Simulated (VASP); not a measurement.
# Si (P6/mmm) in VASP: notebook

Si is run at these levels: PBE; tasks: single point.

All numbers are computed with VASP 6.6.1; they aren't measurements. Logs are shortened: lines on timing, memory, paths and dates and some standing lists are left out, and cuts for length are marked.

## Step 1: The cell of the first run

The structure is hexagonal, space group P6/mmm (No. 191). The conventional cell has a = 2.584 Å, b = 2.584 Å, c = 2.454 Å, α = 90.00°, β = 90.00°, γ = 120.00°. Within 3.2 Å of Si (site symmetry 6/mmm) lie 8 Si at 2.45 to 2.58 Å.

## Step 2: Single point, PBE (volume scaled by 0.94, then relaxed in part)

File INCAR:

```
SYSTEM = Si
PREC     = Accurate       ! precision mode
ENCUT    = 500            ! plane-wave cutoff, eV
EDIFF    = 1E-6           ! SCF threshold, eV
ISMEAR   = 0              ! smearing method
SIGMA    = 0.1            ! smearing width, eV
LREAL    = .FALSE.        ! projectors in reciprocal space
LASPH    = .TRUE.         ! aspherical terms in the spheres
NELM     = 120            ! most SCF steps
ALGO     = Normal         ! electronic algorithm
ISIF     = 2              ! what is computed and relaxed
LWAVE    = .FALSE.        ! write WAVECAR
LCHARG   = .FALSE.        ! write CHGCAR
GGA      = PE             ! functional
NBANDS   = 8              ! bands
GGA_COMPAT= .FALSE.
```

File KPOINTS:

```
Automatic mesh
0
G
  18 18 16
  0 0 0
```

File POSCAR:

```
Si
1.0
    2.5837640832      0.0000000000      0.0000000000
   -1.2918820416      2.2376053334      0.0000000000
    0.0000000000      0.0000000000      2.4543039513
Si
1
Direct
    0.0000000000      0.0000000000      0.0000000000
```

Potentials or basis: VASP PAW PBE potentials, release 64 (Si).

On the command line:

```console
$ cat potpaw_PBE.64/Si/POTCAR > POTCAR
$ mpirun -np 1 vasp_std > vasp.out
```

OUTCAR:

```text
SYSTEM = Si
   PREC = Accurate
   ENCUT = 500
   EDIFF = 1E-6
   ISMEAR = 0
   LREAL = .FALSE.
   LASPH = .TRUE.
   NELM = 120
   ISIF = 2
   GGA = PE

 ion  position               nearest neighbor table
   1  0.000  0.000  0.000-

  LATTYP: Found a hexagonal cell.
 ALAT       =     2.5837640832
 C/A-ratio  =     0.9498947552

  Lattice vectors:

 A1 = (   2.5837640832,   0.0000000000,   0.0000000000)
 A2 = (  -1.2918820416,   2.2376053334,   0.0000000000)
 A3 = (   0.0000000000,   0.0000000000,   2.4543039513)

Analysis of symmetry for initial positions (statically):
=====================================================================
 Subroutine PRICEL returns:
 Original cell was already a primitive cell.

 Routine SETGRP: Setting up the symmetry group for a
 hexagonal supercell.

 Subroutine GETGRP returns: Found 24 space group operations
 (whereof 24 operations were pure point group operations)
 out of a pool of 24 trial point group operations.

The static configuration has the point symmetry D_6h.

Analysis of symmetry for dynamics (positions and initial velocities):
=====================================================================
 Subroutine PRICEL returns:
 Original cell was already a primitive cell.

 Routine SETGRP: Setting up the symmetry group for a
 hexagonal supercell.

 Subroutine GETGRP returns: Found 24 space group operations
 (whereof 24 operations were pure point group operations)
 out of a pool of 24 trial point group operations.

The dynamic configuration has the point symmetry D_6h.

 Subroutine INISYM returns: Found 24 space group operations
 (whereof 24 operations are pure point group operations),
 and found     1 'primitive' translations

----------------------------------------------------------------------------------------

                                     Primitive cell

  volume of cell :      14.1894

  direct lattice vectors                    reciprocal lattice vectors
     2.583764083  0.000000000  0.000000000     0.387032240  0.223453168  0.000000000
    -1.291882042  2.237605333  0.000000000     0.000000000  0.446906336  0.000000000
     0.000000000  0.000000000  2.454303951     0.000000000  0.000000000  0.407447496

  length of vectors
     2.583764083  2.583764083  2.454303951     0.446906336  0.446906336  0.407447496

  position of ions in fractional coordinates (direct lattice)
     0.000000000  0.000000000  0.000000000

[... 71 lines left out ...]
   LSORBIT =      F    spin-orbit coupling
   LASPH  =      T    aspherical Exc in radial PAW
   ENCUT  =  500.0 eV  36.75 Ry    6.06 a.u.   4.71  4.71  4.47*2*pi/ulx,y,z
   NELM   =    120;   NELMIN=  2; NELMDL= -5     # of ELM steps
   EDIFF  = 0.1E-05   stopping-criterion for ELM
   LREAL  =      F    real-space projection
   EDIFFG = 0.1E-04   stopping-criterion for IOM
   NSW    =      0    number of steps for IOM
   IBRION =     -1    ionic relax: 0-MD 1-quasi-New 2-CG
   NFREE  =      0    steps in history (QN), initial steepest desc. (CG)
   ISIF   =      2    stress and relaxation
   ISYM   =      2    0-nonsym 1-usesym 2-fastsym
   POTIM  = 0.5000    time-step for ionic-motion
   TEBEG  =    0.0;   TEEND  =   0.0 temperature during run
   PSTRESS=    0.0 pullay stress
   NELECT =       4.0000    total number of electrons
   NUPDOWN=      -1.0000    fix difference up-down
   EMIN   =  10.00;   EMAX   =-10.00  energy-range for DOS
   EFERMI =   0.00;   METHOD = LEGACY
   ISMEAR =     0;   SIGMA  =   0.10  broadening in eV -4-tet -1-fermi 0-gaus
   EFERMI_NEDOS =   21; number of points for ismear=-14 and -15
   IALGO  =     38    algorithm
   IMIX   =      4    mixing-type and parameters
     AMIX     =   0.40;   BMIX     =  1.00
     AMIX_MAG =   1.60;   BMIX_MAG =  1.00
  volume/ion in A,a.u.               =      14.19        95.75
  Fermi-wavevector in a.u.,A,eV,Ry     =   1.073429  2.028486 15.677306  1.152249
  Thomas-Fermi vector in A             =   2.209228
   LORBIT       =      0    0 simple, 1 ext, 2 COOP (PROOUT), +10 PAW based schemes
   GGA     = PE    functional components
   LHFCALC =     F    Hartree Fock is set to
   AEXX    =    0.0000 exact exchange contribution
   IVDW    =     0    specifies the selected vdW correction
   LEPSILON=     F    determine dielectric tensor
   LRPA    =     F    only Hartree local field effects (RPA)
 non-spin polarized calculation
 Gauss-broadening in eV      SIGMA  =   0.10
  energy-cutoff  :      500.00
  volume of cell :       14.19
 maximum number of plane-waves:       381
 NGX is ok and might be reduce to    20
   NGX =  9   NGY =  9   NGZ =  9

 number of electron       4.0000000 magnetization

 Free energy of the ion-electron system (eV)
  ---------------------------------------------------
  ext. energy  EPLUGINS =         0.00000000
  ---------------------------------------------------
  free energy    TOTEN  =        -5.09695142 eV

  energy without entropy =       -5.09479901  energy(sigma->0) =       -5.09587521

 E-fermi :  10.1690     XC(G=0): -11.2035

 val. band max:       10.1504237002   @ k =   0.2222   0.1667   0.1875
 cond. band min:      10.1825515936   @ k =   0.2222   0.1667   0.2500
 fundamental gap:      0.0321278935
 Fermi energy:        10.1689861136

 k-point     1 :       0.0000    0.0000    0.0000
  band No.  band energies     occupation
      1      -4.3151      2.00000
      2      17.5551      0.00000
      3      18.0804      0.00000
      4      21.0552      0.00000
      5      21.0552      0.00000
      6      22.6417      0.00000
      7      22.6417      0.00000
      8      28.1006      0.00000
[... 243 lines left out ...]
 k-point    24 :       0.3889    0.1111    0.0000
  band No.  band energies     occupation
      1       1.5543      2.00000
      2       4.7024      2.00000
      3      12.1612      0.00000
      4      20.4471      0.00000
      5      22.8430      0.00000
      6      26.2052      0.00000
      7      27.0214      0.00000
      8      30.2030      0.00000

 [... further k-points ...]
[... 5 lines left out ...]
  --------------------------------------------------------------------------------------
  -------------------------------------------------------------------------------------
  Total        0.6592895      0.6592895      0.6583397      0.0000000     -0.0000000      0.0000000
  in kB       74.4426898     74.4426898     74.3354459      0.0000000     -0.0000000      0.0000000
  external PRESSURE =      74.4069418 kB  Pullay stress =       0.0000000 kB

 VOLUME and BASIS-vectors are now :
 -----------------------------------------------------------------------------
  energy-cutoff  :      500.00
  volume of cell :       14.19
      direct lattice vectors                 reciprocal lattice vectors
     2.583764083  0.000000000  0.000000000     0.387032240  0.223453168  0.000000000
    -1.291882042  2.237605333  0.000000000     0.000000000  0.446906336  0.000000000
     0.000000000  0.000000000  2.454303951     0.000000000  0.000000000  0.407447496

 POSITION                                       TOTAL-FORCE (eV/Angst)
 -----------------------------------------------------------------------------------
      0.00000      0.00000      0.00000         0.000000      0.000000      0.000000
 -----------------------------------------------------------------------------------
    total drift:                               -0.000000     -0.000000      0.000000

  FREE ENERGIE OF THE ION-ELECTRON SYSTEM (eV)
  ---------------------------------------------------
  free  energy   TOTEN  =        -5.0969514225 eV

  energy  without entropy=       -5.0947990057  energy(sigma->0) =       -5.09587521
```

It took 36 s on 1 thread of Intel Xeon 8259CL, shared host; peak memory 0.14 GiB.

Results:

```
Free energy            : -5.0970 eV
Pressure               : 7.4 GPa
Band gap on the k mesh : zero (band 2 reaches 17.56 eV, above the bottom of band 3 at 5.40 eV)
```

Levels at points of the mesh, in eV from the Fermi level:
| k point | band 1 | band 2 | band 3 | band 4 | band 5 | band 6 |
| --- | --- | --- | --- | --- | --- | --- |
| (0.00, 0.00, 0.00) | -14.48 | 7.39 | 7.91 | 10.89 | 10.89 | 12.47 |
| (0.50, 0.00, 0.00) | -7.69 | -7.06 | 5.40 | 6.58 | 13.08 | 15.08 |
| (0.00, 0.00, 0.50) | -9.54 | -7.50 | 14.59 | 14.59 | 15.21 | 15.21 |
| (0.50, 0.00, 0.50) | -3.16 | -2.15 | -1.88 | 1.28 | 9.13 | 12.65 |

## Step 3: Single point, PBE (volume scaled by 1.03, then relaxed in part)

File INCAR:

```
SYSTEM = Si
PREC     = Accurate       ! precision mode
ENCUT    = 500            ! plane-wave cutoff, eV
EDIFF    = 1E-6           ! SCF threshold, eV
ISMEAR   = 0              ! smearing method
SIGMA    = 0.1            ! smearing width, eV
LREAL    = .False.        ! projectors in reciprocal space
LASPH    = .True.         ! aspherical terms in the spheres
NELM     = 120            ! most SCF steps
ALGO     = Normal         ! electronic algorithm
ISIF     = 2              ! what is computed and relaxed
LWAVE    = .False.        ! write WAVECAR
LCHARG   = .False.        ! write CHGCAR
GGA      = PE             ! functional
NBANDS   = 8              ! bands
GGA_COMPAT= .False.
```

File KPOINTS:

```
regular mesh
0
Gamma
  18 18 16
  0 0 0
```

File POSCAR:

```
Si
1.0
    2.6707513920      0.0000000000      0.0000000000
   -1.3353756960      2.3129385526      0.0000000000
    0.0000000000      0.0000000000      2.5169611055
Si
1
Direct
    0.0000000000      0.0000000000      0.0000000000
```

Potentials or basis: VASP PAW PBE potentials, release 64 (Si).

On the command line:

```console
$ cat potpaw_PBE.64/Si/POTCAR > POTCAR
$ mpirun -np 1 vasp_std > vasp.out
```

Run time: 34 s. Hardware: 1 thread of Intel Xeon 8259CL, shared host; peak memory 0.14 GiB.

It converged, with:

* Free energy: -5.1124 eV
* Pressure: -3.0 GPa
* Band gap on the k mesh: zero (band 2 reaches 16.40 eV, above the bottom of band 3 at 4.66 eV)

Levels at points of the mesh, in eV from the Fermi level:
```tsv
k point	band 1	band 2	band 3	band 4	band 5	band 6
(0.00, 0.00, 0.00)	-13.67	7.40	7.52	9.74	9.74	12.02
(0.50, 0.00, 0.00)	-7.53	-6.49	4.86	6.43	12.05	14.75
(0.00, 0.00, 0.50)	-9.07	-6.87	13.05	13.05	14.63	14.63
(0.50, 0.00, 0.50)	-2.86	-2.15	-2.06	1.66	8.26	11.83
```
